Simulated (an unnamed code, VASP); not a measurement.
# Ge3N4 in two plane-wave programs, part 2 of 2

Aim: how closely do two programs agree when they are given the same cell, functional and k mesh?

VASP 6.6.1 and the unnamed code.

So far. Step 2 (VASP: band structure, LDA): The run ends at a pressure of -13.52 GPa, with forces up to 0.085 eV/Å.

### Step 3. The unnamed code: band structure, LDA

Level of this step: the unnamed code beside VASP: Kohn-Sham DFT, plane waves, LDA (unnamed code).

The unnamed code runs on its default PAW (the set named soft_2) files.

The same cell, functional (in two slightly different forms), mesh and smearing now go to the unnamed code, which takes its cutoff from its data sets.

input.yaml

```yaml
crystal:
  lattice:
    - [0.0, 4.15455, 4.15455]
    - [4.15455, 0.0, 4.15455]
    - [4.15455, 4.15455, 0.0]
  atoms:
    - { symbol: Ge, position: [0.625, 0.625, 0.625] }
    - { symbol: Ge, position: [0.125, 0.625, 0.625] }
    - { symbol: Ge, position: [0.625, 0.625, 0.125] }
    - { symbol: Ge, position: [0.625, 0.125, 0.625] }
    - { symbol: Ge, position: [0.0, 0.0, 0.0] }
    - { symbol: Ge, position: [0.25, 0.25, 0.25] }
    - { symbol: "N", position: [0.3832, 0.3832, 0.3832] }
    - { symbol: "N", position: [0.3996, 0.8668, 0.8668] }
    - { symbol: "N", position: [0.3832, 0.3832, 0.8504] }
    - { symbol: "N", position: [0.8668, 0.3996, 0.8668] }
    - { symbol: "N", position: [0.8504, 0.3832, 0.3832] }
    - { symbol: "N", position: [0.8668, 0.8668, 0.8668] }
    - { symbol: "N", position: [0.3832, 0.8504, 0.3832] }
    - { symbol: "N", position: [0.8668, 0.8668, 0.3996] }
hamiltonian:
  xc: lda
  pseudopotentials: { kind: paw }
kpoints:
  mp_grid: { grid: [4, 4, 4] }
  band_path:
    path:
      - [0.0, 0.0, 0.0]
      - [0.14286, 0.0, 0.14286]
      - [0.35714, 0.0, 0.35714]
      - [0.5, 0.0, 0.5]
      - [0.5, 0.07143, 0.57143]
      - [0.5, 0.17857, 0.67857]
      - [0.5, 0.25, 0.75]
      - [0.44643, 0.30357, 0.75]
      - [0.41071, 0.33929, 0.75]
      - [0.375, 0.375, 0.75]
      - [0.26786, 0.26786, 0.53571]
      - [0.21429, 0.21429, 0.42857]
      - [0.10714, 0.10714, 0.21429]
      - [0.0, 0.0, 0.0]
      - [0.21429, 0.21429, 0.21429]
      - [0.42857, 0.42857, 0.42857]
      - [0.5, 0.5, 0.5]
      - [0.55357, 0.39286, 0.55357]
      - [0.60714, 0.28571, 0.60714]
      - [0.60714, 0.25, 0.64286]
      - [0.57143, 0.25, 0.67857]
      - [0.51786, 0.25, 0.73214]
      - [0.5, 0.28571, 0.71429]
      - [0.5, 0.35714, 0.64286]
      - [0.5, 0.46429, 0.53571]
      - [0.48214, 0.48214, 0.53571]
      - [0.42857, 0.42857, 0.64286]
      - [0.39286, 0.39286, 0.71429]
      - [0.60714, 0.21429, 0.60714]
      - [0.55357, 0.10714, 0.55357]
      - [0.5, 0.0, 0.5]
    npoints: 1
scf:
  occupations: { method: gaussian, width: 0.01 }
  n_extra_bands: 13
output:
  forces: true
  stress: true
  eigenvalues: true
  write_density: true
  write_potential: true
  elf: true
  volumetric_format: npy
```

Launch:

```
$ dft run input.yaml --threads 4 --pin off --max-ram 9216MiB --backend cpu --events-out ev --progress --plain --runs-dir out
```

Numbers of over 12 decimals in the logs are rounded to 6 here.

The log of the run:

```text
scf.n_extra_bands = 13 over 62 filled bands (N_el = 124.0): the run solves 75 bands
Engine: dft, aarch64-unknown-linux-gnu
Pseudopotentials: kind: paw
Pseudopotential: Ge, paw, valence charge 14, recommended cutoff 420 eV (normal), Ge.paw
Pseudopotential: N, paw, valence charge 5, recommended cutoff 420 eV (normal), N.paw
Functional definition: SPW92
  exchange = slater_x
  correlation = pw_c
Crystal: 14 atoms, lattice volume = 143.417 Å³
Basis set: ecut = 420 eV, 2741 PW (Γ)
Bands: 75, of which v1, the nominal top of the filled ones, is band 62 counted from 1 (61 counted from 0)
Symmetry: 48 space group operations
Space group: Fd-3m (ITA 227), of the structure as read, at distance tolerance 5.2e-5 Å
k-points: 8 of 64
Non-local potential: Ge, projectors of the file, l = 0: 2, l = 1: 2, l = 2: 3, l = 3: 1
Non-local potential: N, projectors of the file, l = 0: 2, l = 1: 2, l = 2: 1
PAW form: soft (Blöchl's): semilocal exchange-correlation on the pseudo side does not see the compensation charge
PAW frozen core: Ge, regenerated for the run's functional, and the local potential with it (the file was generated under x = pbe(κ = 0.804, μ = 0.219515), c = pbe(β = 0.066725))
PAW frozen core: N, regenerated for the run's functional, and the local potential with it (the file was generated under x = pbe(κ = 0.804, μ = 0.219515), c = pbe(β = 0.066725))
PAW one-centre angular grid: Ge, 590 points (default); XC on 64 Gauss nodes
PAW one-centre angular grid: N, 110 points (default); XC on 64 Gauss nodes
Initial density: superposition of atomic densities (neutral atoms: chi_scale 0, normalization atom), corrected by the library's trained network
Initial wavefunctions: pseudopotential atomic-orbital guess
Functional: x = slater, c = lda
SCF iter   1: F=—  HF=-28286.819922 eV  |F-HF|=—  |Δ(HF+E_count)|=         —  Δρ=1.25e-2  dr2=2.21e-1  ethr=1.77e-3  ⟨swp⟩=6.6  Hψ=2226  notcnv=0  defer=7
preconditioner: auto → Resta (q_TF=auto, 2.663 Å⁻¹)  ε∞=3.7  [insulator: Δε(μ)=1.822 eV  Ē_g=21.068 eV  σ=0.010 eV  W_gap=1.00  n_scr=58 (ndim 8)  ℏωp=34.5 eV  f_vac=0.000  D(μ)=0.00/eV (n_scr^D=0)  ε∞_Penn≈3.7]
SCF iter   2: F=—  HF=-28286.749130 eV  |F-HF|=—  |Δ(HF+E_count)|=   7.08e-2  Δρ=3.75e-3  dr2=9.28e-3  ethr=1.79e-4  ⟨swp⟩=2.0  Hψ=898  notcnv=0  defer=51
SCF iter   3: F=—  HF=-28286.745527 eV  |F-HF|=—  |Δ(HF+E_count)|=   3.60e-3  Δρ=1.52e-3  dr2=1.78e-3  ethr=7.48e-6  ⟨swp⟩=2.0  Hψ=1098  notcnv=0  defer=51
SCF iter   4: F=—  HF=-28286.744968 eV  |F-HF|=—  |Δ(HF+E_count)|=   5.58e-4  Δρ=4.25e-4  dr2=9.25e-5  ethr=1.44e-6  ⟨swp⟩=2.0  Hψ=1087  notcnv=0  defer=51
SCF iter   5: F=—  HF=-28286.744913 eV  |F-HF|=—  |Δ(HF+E_count)|=   5.55e-5  Δρ=6.64e-5  dr2=3.96e-6  ethr=7.46e-8  ⟨swp⟩=2.0  Hψ=789  notcnv=0  defer=51
SCF iter   6: F=—  HF=-28286.744913 eV  |F-HF|=—  |Δ(HF+E_count)|=   4.19e-7  Δρ=1.26e-5  dr2=1.52e-7  ethr=3.20e-9  ⟨swp⟩=2.0  Hψ=712  notcnv=0  defer=51
SCF iter   7: F=-28286.744913 eV  HF=-28286.744913 eV  |F-HF|=5.92e-8  |Δ(HF+E_count)|=   4.08e-8  Δρ=3.75e-6  dr2=1.99e-8  ethr=8.06e-11  ⟨swp⟩=16.4  Hψ=4010  notcnv=0
SCF 1 converged in 7 iterations: F = -28286.744913 eV  dr2 = 1.99e-8
  greatest PAW one-centre occupation: 0.999 electrons in one spin orbital (limit 2), on the Ge atom at site 2 (counted from 0), in its partial waves of l = 2
NSCF: frozen V_eff on 31 k-points
SCF converged after 7 iterations
Free energy (F): -28286.744913 eV
Harris-Foulkes:  -28286.744913 eV  (|F-HF|=5.92e-8)
Internal energy: -28286.744913 eV  (E = F + TS)
E sigma→0 (E₀):  -28286.744913 eV
Fermi energy:    12.179560 eV
--- Per-component energies (eV) ---
  E_band       = -465.638696
  E_kinetic    = 1720.427034
  E_local      = -14082.648600  (includes V_loc(G=0)·N_el)
  E_nonlocal   = 2935.199189
  E_hartree    = 6036.067863
  E_xc         = -924.696626
  E_vxc        = -997.628512  (∫ρ·V_xc dr)
  E_paw        = -12622.480856  (= ΣΔE_a)
  E_vpaw       = -2113.135271  (= ΣTr[D̂ρ^β])
  E_aug_tail   = 0.003205  (compensation charges beyond the density's cutoff)
  E_ewald      = -11360.706431
  E_core_change = 12.090310  (= ΣΔE_core)
  E_smearing   = -0.000000  (= −TS)
  E_closure    = -0.000000  (closes the sum)
  Σ components = -28286.744913   (vs F -28286.744913, Δ=0.00e0)
--- Forces (eV/Å), atoms counted from 1 ---
  atom   1  Ge     0.00000000    -0.00000000     0.00000000
  atom   2  Ge     0.00000000    -0.00000000     0.00000000
  atom   3  Ge     0.00000000    -0.00000000     0.00000000
  atom   4  Ge     0.00000000     0.00000000    -0.00000000
  atom   5  Ge    -0.00000000     0.00000000     0.00000000
  atom   6  Ge    -0.00000000    -0.00000000     0.00000000
  atom   7  N      0.07061919     0.07061919     0.07061919
  atom   8  N     -0.07061919     0.07061919     0.07061919
  atom   9  N     -0.07061919    -0.07061919     0.07061919
  atom  10  N      0.07061919    -0.07061919     0.07061919
  atom  11  N      0.07061919    -0.07061919    -0.07061919
  atom  12  N     -0.07061919    -0.07061919    -0.07061919
  atom  13  N     -0.07061919     0.07061919    -0.07061919
  atom  14  N      0.07061919     0.07061919    -0.07061919
  max |Σ_I F_I| component: 1.25e-16 eV/Å
--- Stress (GPa, compression-positive) ---
      -11.686350      -0.000000      -0.000000
       -0.000000     -11.686350      -0.000000
       -0.000000      -0.000000     -11.686350
  P = ⅓ Tr σ = -11.6863 GPa (-116.863 kbar)
--- Band table (eV; the first three rows and the last of 8) ---
  k-point 0: bands = [... 58 lower, 10.9330, 11.2279, 11.2279, 11.2279, 13.1269, 13.2065, 13.2065, 13.2065, ... 9 higher]
  k-point 1: bands = [... 58 lower, 10.6504, 10.9688, 11.1365, 11.1365, 13.7606, 14.1756, 14.1756, 14.5557, ... 9 higher]
  k-point 2: bands = [... 58 lower, 10.5429, 10.6735, 11.1369, 11.1369, 14.6674, 14.7602, 15.7869, 15.7869, ... 9 higher]
  k-point 7: bands = [... 58 lower, 10.0650, 10.0650, 10.8178, 10.8178, 16.1736, 16.1736, 16.7008, 16.7008, ... 9 higher]
```

Wall time 3.9 s (4 threads of Arm Neoverse V2, shared host); peak memory 0.59 GiB; 15 s of CPU time.

The column dr2 measures how far the density is from self-consistency, as an energy; F and HF (Harris–Foulkes) agree once it is small.

### Step 4. Comparison

Known differences besides the PAW data sets themselves: the two LDA forms differ slightly; the cutoff is 420 eV in the unnamed code and 450 eV in VASP; the unnamed code makes its cores anew for this functional, VASP keeps those of its LDA data sets. Total energies have different zeros and are not compared.

The two programs side by side:

```csv
quantity,unnamed code,VASP,difference
gap over the path points (eV),1.891,1.903,-0.013
```

Forces on 10 of the 14 atoms, picked by the larger force of the two programs (eV/Å; atoms numbered as in POSCAR):

```
atom         unnamed x, y, z            VASP x, y, z
 Ge5     0.000, 0.000, 0.000     0.000, 0.000, 0.000
 Ge6     0.000, 0.000, 0.000     0.000, 0.000, 0.000
  N7     0.071, 0.071, 0.071     0.049, 0.049, 0.049
  N8    -0.071, 0.071, 0.071    -0.049, 0.049, 0.049
  N9   -0.071, -0.071, 0.071   -0.049, -0.049, 0.049
 N10    0.071, -0.071, 0.071    0.049, -0.049, 0.049
 N11   0.071, -0.071, -0.071   0.049, -0.049, -0.049
 N12  -0.071, -0.071, -0.071  -0.049, -0.049, -0.049
 N13   -0.071, 0.071, -0.071   -0.049, 0.049, -0.049
 N14    0.071, 0.071, -0.071    0.049, 0.049, -0.049
```

Levels at points of the path, from each program's valence-band top (eV; 4 filled, then empty):

```csv
k (reciprocal lattice),unnamed code,VASP
0.000 0.000 0.000,-0.30 -0.01 -0.01 -0.01 1.89 1.97 1.97,-0.30 -0.01 -0.01 -0.01 1.90 1.97 1.97
0.143 0.000 0.143,-0.31 -0.31 -0.26 -0.03 2.22 2.51 2.51,-0.31 -0.31 -0.26 -0.03 2.22 2.51 2.51
0.357 0.000 0.357,-0.92 -0.92 -0.19 -0.11 3.70 4.33 4.56,-0.92 -0.92 -0.19 -0.11 3.70 4.34 4.56
0.500 0.000 0.500,-0.97 -0.97 -0.16 -0.16 4.60 4.60 5.32,-0.97 -0.97 -0.16 -0.16 4.60 4.60 5.32
0.500 0.071 0.571,-1.07 -1.07 -0.19 -0.19 4.65 4.65 5.32,-1.07 -1.07 -0.19 -0.19 4.65 4.65 5.32
0.500 0.179 0.679,-1.28 -1.28 -0.35 -0.35 4.86 4.86 5.36,-1.30 -1.30 -0.35 -0.35 4.87 4.87 5.37
0.500 0.250 0.750,-1.17 -1.17 -0.42 -0.42 4.94 4.94 5.46,-1.18 -1.18 -0.42 -0.42 4.94 4.94 5.47
0.446 0.304 0.750,-1.35 -1.17 -0.52 -0.23 4.79 4.84 5.37,-1.36 -1.18 -0.52 -0.23 4.79 4.85 5.38
0.411 0.339 0.750,-1.40 -1.18 -0.57 -0.10 4.66 4.73 5.35,-1.40 -1.20 -0.57 -0.10 4.66 4.73 5.35
0.375 0.375 0.750,-1.46 -1.14 -0.59 -0.05 4.61 4.68 5.33,-1.47 -1.15 -0.60 -0.04 4.61 4.69 5.33
```

The forces differ by 16 meV/Å r.m.s., which is 44.6 % of the r.m.s. force of 0.04 eV/Å (both taken over all components). Among the levels compared (up to four filled and three empty ones at each point), filled levels agree within 11 meV and empty ones within 13 meV.

### Step 5. Looking for the cause

The difference is large enough to ask for its cause, so further runs change the set-up of one program at a time, as the table lists.

```
                                                           run  r.m.s. force difference (meV/Å)
                                                      as above                               16
cores kept as stored, as VASP does, whose cores stay as stored                               15
                      unnamed's larger PAW set (cutoff 900 eV)                               17
                   norm-conserving potentials (cutoff 1143 eV)                               15
```

### Step 6. Summary of results

| Property | Result |
| --- | --- |
| r.m.s. force difference (band structure, LDA) | 16 meV/Å |

What this shows: The r.m.s. force difference is 16 meV/Å (band structure, LDA), beyond the 12 meV/Å picked in this series as the mark of a large difference. For band structure, LDA: no further run halves the r.m.s. force difference; only the unnamed code's side was varied, and the unnamed code's runs with other potentials lie closer to each other than to VASP, which for this quantity points to VASP's side; this was not tested here. Differences of this kind measure data sets and numerical settings, not the functional's error against experiment.

[Lines on the potential files, build, host, timing and source positions are cut from VASP's logs without a mark.]

[Logs are printed without paths, hosts, clocks, repeated set-up lines and the standing remarks that a program may print on its own settings, such as how far it seeks lower states.]

[Hosts, paths, dates, database ids (printed as entryN), source tags and the programs' standing remarks are cut or masked in the printed files.]
